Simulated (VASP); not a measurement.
# Li3SbS3 (P2_13) in VASP: electric field gradients with r2SCAN

Aim: the electric field gradients of Li3SbS3 with r2SCAN.

Everything below comes from runs of VASP 6.6.1. Logs are shortened: lines on timing, memory, paths and dates and some standing lists are left out, and cuts for length are marked.

## Step 1: The cell of the first run

It takes space group P2_13 (No. 198, cubic). The conventional cell has a = 8.296 Å, b = 8.296 Å, c = 8.296 Å, α = 90.00°, β = 90.00°, γ = 90.00°. Within 3.3 Å of Li (site symmetry 3) lie 3 S at 2.41 Å and 1 Li at 3.29 Å. Li (site symmetry 3) has 6 S at 2.53 to 3.25 Å and 1 Li at 3.29 Å within 3.3 Å. Li (site symmetry 3) has 6 S at 2.53 to 3.28 Å within 3.3 Å. Sb (site symmetry 3) has 6 S at 2.47 to 3.38 Å within 3.4 Å. Within 3.4 Å of S (site symmetry 1) lie 5 Li at 2.41 to 3.28 Å and 2 Sb at 2.47 to 3.38 Å.

## Step 2: Electric field gradients, r2SCAN

The input, POSCAR:

```
Li3SbS3
1.0
    8.2957020000      0.0000000000      0.0000000000
    0.0000000000      8.2957020000      0.0000000000
    0.0000000000      0.0000000000      8.2957020000
Li Sb S
12 4 12
Direct
    0.0190860000      0.0190860000      0.0190860000
    0.2096270000      0.2903730000      0.7096270000
    0.2150250000      0.7150250000      0.7849750000
    0.2849750000      0.2849750000      0.2849750000
    0.2903730000      0.7096270000      0.2096270000
    0.4809140000      0.9809140000      0.5190860000
    0.5190860000      0.4809140000      0.9809140000
    0.7096270000      0.2096270000      0.2903730000
    0.7150250000      0.7849750000      0.2150250000
    0.7849750000      0.2150250000      0.7150250000
    0.7903730000      0.7903730000      0.7903730000
    0.9809140000      0.5190860000      0.4809140000
    0.0391920000      0.9608080000      0.4608080000
    0.4608080000      0.0391920000      0.9608080000
    0.5391920000      0.5391920000      0.5391920000
    0.9608080000      0.4608080000      0.0391920000
    0.9984920000      0.2454200000      0.3833190000
    0.1166810000      0.0015080000      0.7454200000
    0.2454200000      0.3833190000      0.9984920000
    0.2545800000      0.6166810000      0.4984920000
    0.3833190000      0.9984920000      0.2454200000
    0.5015080000      0.7545800000      0.8833190000
    0.4984920000      0.2545800000      0.6166810000
    0.6166810000      0.4984920000      0.2545800000
    0.7454200000      0.1166810000      0.0015080000
    0.7545800000      0.8833190000      0.5015080000
    0.8833190000      0.5015080000      0.7545800000
    0.0015080000      0.7454200000      0.1166810000
```

The input, INCAR.step1:

```
SYSTEM = Li3SbS3
PREC = Accurate ; ENCUT = 520
ISMEAR = -1 ; SIGMA = 0.02
LREAL = Auto ; LASPH = .TRUE.
NELM = 100 ; NBANDS = 84
GGA = PE ; ALGO = Normal
EDIFF = 1E-4 ; LWAVE = .TRUE.
LCHARG = .FALSE.
```

The input, INCAR.step2:

```
SYSTEM = Li3SbS3
PREC = Accurate ; ENCUT = 520
EDIFF = 1E-8 ; ISMEAR = -1
SIGMA = 0.02 ; LREAL = Auto
LASPH = .TRUE. ; NELM = 100
ALGO = Normal ; ISIF = 2
LWAVE = .FALSE. ; LCHARG = .FALSE.
METAGGA = R2SCAN ; LMIXTAU = .TRUE.
LEFG = .TRUE. ; NBANDS = 84
ISTART = 1
```

The input, KPOINTS:

```
regular mesh
0
G
  4 4 4
  0 0 0
```

Potentials or basis: VASP PAW PBE potentials, release 64 (Li_sv, Sb, S).

Command:

```
> cat potpaw_PBE.64/Li_sv/POTCAR potpaw_PBE.64/Sb/POTCAR potpaw_PBE.64/S/POTCAR > POTCAR
> cp INCAR.step1 INCAR
> mpirun -np 1 vasp_std > vasp.out
> cp INCAR.step2 INCAR
> mpirun -np 1 vasp_std > vasp.out
```

OUTCAR:

```text
SYSTEM = Li3SbS3
   PREC = Accurate
   ENCUT = 520
   EDIFF = 1E-8
   ISMEAR = -1
   LREAL = Auto
   LASPH = .TRUE.
   NELM = 100
   ISIF = 2
   METAGGA = R2SCAN
   ISTART = 1

 ion  position               nearest neighbor table
   1  0.019  0.019  0.019-  18 2.41  25 2.41  28 2.41
   2  0.210  0.290  0.710-  18 2.53  19 2.53  23 2.53
   3  0.215  0.715  0.785-  18 2.53  20 2.53  22 2.53
   4  0.285  0.285  0.285-  17 2.53  19 2.53  21 2.53
   5  0.290  0.710  0.210-  20 2.53  21 2.53  28 2.53
   6  0.481  0.981  0.519-  21 2.41  23 2.41  26 2.41
[... 8 lines left out ...]
  15  0.539  0.539  0.539-  20 2.47  23 2.47  24 2.47
  16  0.961  0.461  0.039-  19 2.47  27 2.47  28 2.47
  17  0.998  0.245  0.383-  12 2.41  13 2.47   4 2.53   8 2.53
  18  0.117  0.002  0.745-   1 2.41  13 2.47   3 2.53   2 2.53
  19  0.245  0.383  0.998-   7 2.41  16 2.47   4 2.53   2 2.53
  20  0.255  0.617  0.498-  12 2.41  15 2.47   3 2.53   5 2.53
  21  0.383  0.998  0.245-   6 2.41  14 2.47   4 2.53   5 2.53
  22  0.502  0.755  0.883-   7 2.41  14 2.47   3 2.53  11 2.53
  23  0.498  0.255  0.617-   6 2.41  15 2.47  10 2.53   2 2.53
  24  0.617  0.498  0.255-   7 2.41  15 2.47   9 2.53   8 2.53
  25  0.745  0.117  0.002-   1 2.41  14 2.47  10 2.53   8 2.53
  26  0.755  0.883  0.502-   6 2.41  13 2.47   9 2.53  11 2.53
  27  0.883  0.502  0.755-  12 2.41  16 2.47  10 2.53  11 2.53
  28  0.002  0.745  0.117-   1 2.41  16 2.47   9 2.53   5 2.53

  LATTYP: Found a simple cubic cell.
 ALAT       =     8.2957020000

  Lattice vectors:

 A1 = (   8.2957020000,   0.0000000000,   0.0000000000)
 A2 = (   0.0000000000,   8.2957020000,   0.0000000000)
 A3 = (   0.0000000000,   0.0000000000,   8.2957020000)

Analysis of symmetry for initial positions (statically):
=====================================================================
 Subroutine PRICEL returns:
 Original cell was already a primitive cell.

 Routine SETGRP: Setting up the symmetry group for a
 simple cubic supercell.

 Subroutine GETGRP returns: Found 12 space group operations
 (whereof  3 operations were pure point group operations)
 out of a pool of 48 trial point group operations.

The static configuration has the point symmetry C_3 .
 The point group associated with its full space group is T   .

Analysis of symmetry for dynamics (positions and initial velocities):
=====================================================================
 Subroutine PRICEL returns:
 Original cell was already a primitive cell.

 Routine SETGRP: Setting up the symmetry group for a
 simple cubic supercell.

 Subroutine GETGRP returns: Found 12 space group operations
 (whereof  3 operations were pure point group operations)
 out of a pool of 48 trial point group operations.

The dynamic configuration has the point symmetry C_3 .
 The point group associated with its full space group is T   .

 Subroutine INISYM returns: Found 12 space group operations
 (whereof  3 operations are pure point group operations),
 and found     1 'primitive' translations

----------------------------------------------------------------------------------------

                                     Primitive cell

  volume of cell :     570.8992

  direct lattice vectors                    reciprocal lattice vectors
     8.295702000  0.000000000  0.000000000     0.120544349  0.000000000  0.000000000
     0.000000000  8.295702000  0.000000000     0.000000000  0.120544349  0.000000000
     0.000000000  0.000000000  8.295702000     0.000000000  0.000000000  0.120544349

  length of vectors
     8.295702000  8.295702000  8.295702000     0.120544349  0.120544349  0.120544349

  position of ions in fractional coordinates (direct lattice)
     0.019086000  0.019086000  0.019086000
     0.209627000  0.290373000  0.709627000
     0.215025000  0.715025000  0.784975000
     0.284975000  0.284975000  0.284975000
     0.290373000  0.709627000  0.209627000
     0.480914000  0.980914000  0.519086000
[... 20 lines left out ...]
     0.883319000  0.501508000  0.754580000
     0.001508000  0.745420000  0.116681000

  ion indices of the primitive-cell ions
[... 77 lines left out ...]
 SYSTEM =  Li3SbS3
   PREC   = accura    normal or accurate (medium, high low for compatibility)
   ISTART =      1    job   : 0-new  1-cont  2-samecut
   ICHARG =      0    charge: 1-file 2-atom 10-const
   ISPIN  =      1    spin polarized calculation?
   LNONCOLLINEAR =      F non collinear calculations
   LSORBIT =      F    spin-orbit coupling
   LASPH  =      T    aspherical Exc in radial PAW
   ENCUT  =  520.0 eV  38.22 Ry    6.18 a.u.  15.42 15.42 15.42*2*pi/ulx,y,z
   NELM   =    100;   NELMIN=  2; NELMDL=  0     # of ELM steps
   EDIFF  = 0.1E-07   stopping-criterion for ELM
   LREAL  =      T    real-space projection
   EDIFFG = 0.1E-06   stopping-criterion for IOM
   NSW    =      0    number of steps for IOM
   IBRION =     -1    ionic relax: 0-MD 1-quasi-New 2-CG
   NFREE  =      0    steps in history (QN), initial steepest desc. (CG)
   ISIF   =      2    stress and relaxation
   ISYM   =      2    0-nonsym 1-usesym 2-fastsym
   POTIM  = 0.5000    time-step for ionic-motion
   TEBEG  =    0.0;   TEEND  =   0.0 temperature during run
   PSTRESS=    0.0 pullay stress
   NELECT =     128.0000    total number of electrons
   NUPDOWN=      -1.0000    fix difference up-down
   EMIN   =  10.00;   EMAX   =-10.00  energy-range for DOS
   EFERMI =   0.00;   METHOD = LEGACY
   ISMEAR =    -1;   SIGMA  =   0.02  broadening in eV -4-tet -1-fermi 0-gaus
   EFERMI_NEDOS =   21; number of points for ismear=-14 and -15
   IALGO  =     38    algorithm
   IMIX   =      4    mixing-type and parameters
     AMIX     =   0.40;   BMIX     =  1.00
     AMIX_MAG =   1.60;   BMIX_MAG =  1.00
  volume/ion in A,a.u.               =      20.39       137.59
  Fermi-wavevector in a.u.,A,eV,Ry     =   0.994546  1.879420 13.457827  0.989122
  Thomas-Fermi vector in A             =   2.126505
   LORBIT       =      0    0 simple, 1 ext, 2 COOP (PROOUT), +10 PAW based schemes
   METAGGA = R2SCAN    functional components
   LHFCALC =     F    Hartree Fock is set to
   AEXX    =    0.0000 exact exchange contribution
   IVDW    =     0    specifies the selected vdW correction
   LEPSILON=     F    determine dielectric tensor
   LRPA    =     F    only Hartree local field effects (RPA)
 non-spin polarized calculation
  energy-cutoff  :      520.00
  volume of cell :      570.90
 maximum number of plane-waves:     15419
 NGX is ok and might be reduce to    64
   NGX = 31   NGY = 31   NGZ = 31

 number of electron     128.0000050 magnetization

 Free energy of the ion-electron system (eV)
  ---------------------------------------------------
  ext. energy  EPLUGINS =         0.00000000
  ---------------------------------------------------
  free energy    TOTEN  =      -255.90583050 eV

  energy without entropy =     -255.90583050  energy(sigma->0) =     -255.90583050

 E-fermi :   3.1016     XC(G=0):  -8.9545

 val. band max:        2.5386910979   @ k =   0.2500   0.2500   0.0000
 cond. band min:       5.1252066541   @ k =   0.5000   0.0000   0.0000
 fundamental gap:      2.5865155563
 Fermi energy:         3.1016186035

 k-point     1 :       0.0000    0.0000    0.0000
  band No.  band energies     occupation
      1     -44.3360      2.00000
      2     -44.3360      2.00000
      3     -44.3360      2.00000
      4     -44.3360      2.00000
      5     -44.1038      2.00000
      6     -44.1038      2.00000
[... 858 lines left out ...]
     75       6.9439      0.00000
     76       6.9439      0.00000
 [bands above 76 left out]

------------------------ aborting loop because EDIFF is reached ----------------------------------------

  FORCE on cell =-STRESS in cart. coord.  units (eV):
  Direction    XX          YY          ZZ          XY          YZ          ZX
  --------------------------------------------------------------------------------------
  -------------------------------------------------------------------------------------
  Total       -2.8958117     -2.8958117     -2.8958117      0.0000000      0.0000000      0.0000000
  in kB       -8.1268357     -8.1268357     -8.1268357      0.0000000      0.0000000      0.0000000
  external PRESSURE =      -8.1268357 kB  Pullay stress =       0.0000000 kB

 VOLUME and BASIS-vectors are now :
 -----------------------------------------------------------------------------
  energy-cutoff  :      520.00
  volume of cell :      570.90
      direct lattice vectors                 reciprocal lattice vectors
     8.295702000  0.000000000  0.000000000     0.120544349  0.000000000  0.000000000
     0.000000000  8.295702000  0.000000000     0.000000000  0.120544349  0.000000000
     0.000000000  0.000000000  8.295702000     0.000000000  0.000000000  0.120544349

 POSITION                                       TOTAL-FORCE (eV/Angst)
 -----------------------------------------------------------------------------------
      0.15833      0.15833      0.15833        -0.064425     -0.064425     -0.064425
      1.73900      2.40885      5.88685         0.044657     -0.044657      0.044657
      1.78378      5.93163      6.51192         0.079233      0.079233     -0.079233
      2.36407      2.36407      2.36407        -0.079233     -0.079233     -0.079233
      2.40885      5.88685      1.73900        -0.044657      0.044657      0.044657
      3.98952      8.13737      4.30618         0.064425      0.064425     -0.064425
[... 20 lines left out ...]
      7.32775      4.16036      6.25977         0.050318      0.006199      0.177923
      0.01251      6.18378      0.96795         0.006199     -0.177923     -0.050318
 -----------------------------------------------------------------------------------
    total drift:                               -0.000000     -0.000001     -0.000000

  FREE ENERGIE OF THE ION-ELECTRON SYSTEM (eV)
  ---------------------------------------------------
  free  energy   TOTEN  =      -255.9058304995 eV

  energy  without entropy=     -255.9058304995  energy(sigma->0) =     -255.90583050

 Electric field gradients (V/A^2)
---------------------------------------------------------------------
 ion       V_xx      V_yy      V_zz      V_xy      V_xz      V_yz
---------------------------------------------------------------------
   1      -0.000     0.000     0.000     0.150     0.150     0.150
   2       0.000    -0.000    -0.000    -0.172     0.172    -0.172
   3       0.000     0.000    -0.000     0.172    -0.172    -0.172
   4       0.000     0.000    -0.000     0.172     0.172     0.172
   5       0.000    -0.000    -0.000    -0.172    -0.172     0.172
   6      -0.000    -0.000     0.000     0.150    -0.150    -0.150
[... 20 lines left out ...]
  27     -38.589   -54.202    92.791    -9.459    50.880   -18.250
  28     -54.202    92.791   -38.589    18.250     9.459    50.880
---------------------------------------------------------------------

 Electric field gradients after diagonalization (V/A^2)
 (convention: |V_zz| > |V_xx| > |V_yy|)
----------------------------------------------------------------------
 ion       V_xx      V_yy      V_zz     asymmetry (V_yy - V_xx)/ V_zz
----------------------------------------------------------------------
   1      -0.150    -0.150     0.300       0.000
   2      -0.172    -0.172     0.343       0.000
   3      -0.172    -0.172     0.344       0.000
   4      -0.172    -0.172     0.344       0.000
   5      -0.172    -0.172     0.343       0.000
   6      -0.150    -0.150     0.300       0.000
[... 20 lines left out ...]
  27     -59.376   -53.292   112.668       0.054
  28     -59.376   -53.292   112.668       0.054
----------------------------------------------------------------------

           NMR quadrupolar parameters

 Cq : quadrupolar parameter    Cq=e*Q*V_zz/h
 eta: asymmetry parameters     (V_yy - V_xx)/ V_zz
 Q  : nuclear electric quadrupole moment in mb (millibarn)
----------------------------------------------------------------------
 ion       Cq(MHz)       eta       Q (mb)
----------------------------------------------------------------------
   1       0.001       0.000       1.000
   2       0.001       0.000       1.000
   3       0.001       0.000       1.000
   4       0.001       0.000       1.000
   5       0.001       0.000       1.000
   6       0.001       0.000       1.000
[... 20 lines left out ...]
  27       0.272       0.054       1.000
  28       0.272       0.054       1.000
----------------------------------------------------------------------
```

It took 37 min on 1 thread of Intel Xeon 6975P-C (Granite Rapids), shared host; peak memory 0.86 GiB.

What came out:

```yaml
Free_energy: -255.9058 eV
Largest_force: 0.300 eV/Å
Band_gap_on_the_k_mesh: 2.59 eV (least direct gap 2.66 eV)
Largest_electric_field_gradient_by_atom: Li +0.3; Sb -190.3; S +112.7 V/Å²
```

Forces on the atoms (eV/Å):
```
Li  -0.064 -0.064 -0.064
Li   0.045 -0.045  0.045
Li   0.079  0.079 -0.079
Li  -0.079 -0.079 -0.079
Li  -0.045  0.045  0.045
Li   0.064  0.064 -0.064
Li  -0.064  0.064  0.064
Li   0.045  0.045 -0.045
Li   0.079 -0.079  0.079
Li  -0.079  0.079  0.079
Li  -0.045 -0.045 -0.045
Li   0.064 -0.064  0.064
Sb  -0.173  0.173  0.173
Sb   0.173 -0.173  0.173
Sb  -0.173 -0.173 -0.173
Sb   0.173  0.173 -0.173
S   -0.006 -0.178  0.050
S   -0.050  0.006 -0.178
S   -0.178  0.050 -0.006
S    0.178 -0.050 -0.006
S    0.050 -0.006 -0.178
S    0.006  0.178  0.050
S   -0.006  0.178 -0.050
S   -0.050 -0.006  0.178
S   -0.178 -0.050  0.006
S    0.178  0.050  0.006
S    0.050  0.006  0.178
S    0.006 -0.178 -0.050
```

Electric field gradients, principal values (V/Å²):
| atom | least | middle | greatest (by size) |
| --- | --- | --- | --- |
| 1 Li | -0.150 | -0.150 | 0.300 |
| 2 Li | -0.172 | -0.172 | 0.343 |
| 3 Li | -0.172 | -0.172 | 0.344 |
| 4 Li | -0.172 | -0.172 | 0.344 |
| 5 Li | -0.172 | -0.172 | 0.343 |
| 6 Li | -0.150 | -0.150 | 0.300 |
| 7 Li | -0.150 | -0.150 | 0.300 |
| 8 Li | -0.172 | -0.172 | 0.343 |
| 9 Li | -0.172 | -0.172 | 0.344 |
| 10 Li | -0.172 | -0.172 | 0.344 |
| 11 Li | -0.172 | -0.172 | 0.343 |
| 12 Li | -0.150 | -0.150 | 0.300 |
| 13 Sb | 95.139 | 95.139 | -190.279 |
| 14 Sb | 95.139 | 95.139 | -190.279 |
| 15 Sb | 95.139 | 95.139 | -190.279 |
| 16 Sb | 95.139 | 95.139 | -190.279 |
| 17 S | -53.292 | -59.376 | 112.668 |
| 18 S | -53.292 | -59.376 | 112.668 |
| 19 S | -53.292 | -59.376 | 112.668 |
| 20 S | -53.292 | -59.376 | 112.668 |
| 21 S | -53.292 | -59.376 | 112.668 |
| 22 S | -53.292 | -59.376 | 112.668 |
| 23 S | -53.292 | -59.376 | 112.668 |
| 24 S | -53.292 | -59.376 | 112.668 |
| 25 S | -53.292 | -59.376 | 112.668 |
| 26 S | -53.292 | -59.376 | 112.668 |
| 27 S | -53.292 | -59.376 | 112.668 |
| 28 S | -53.292 | -59.376 | 112.668 |

Caveat: the cutoff is under 1.25 times the usual one of these potentials, so pressure, stress and relaxed cells hold a basis-set (Pulay) error; without QUAD_EFG the Cq values of the log hold for a quadrupole moment of 1 mb, not for the nuclei; the PAW data sets were made with another functional, which shifts forces and pressure a little; spin-orbit coupling is left out, which moves the levels of the heavy elements. A k mesh can miss the band edges.
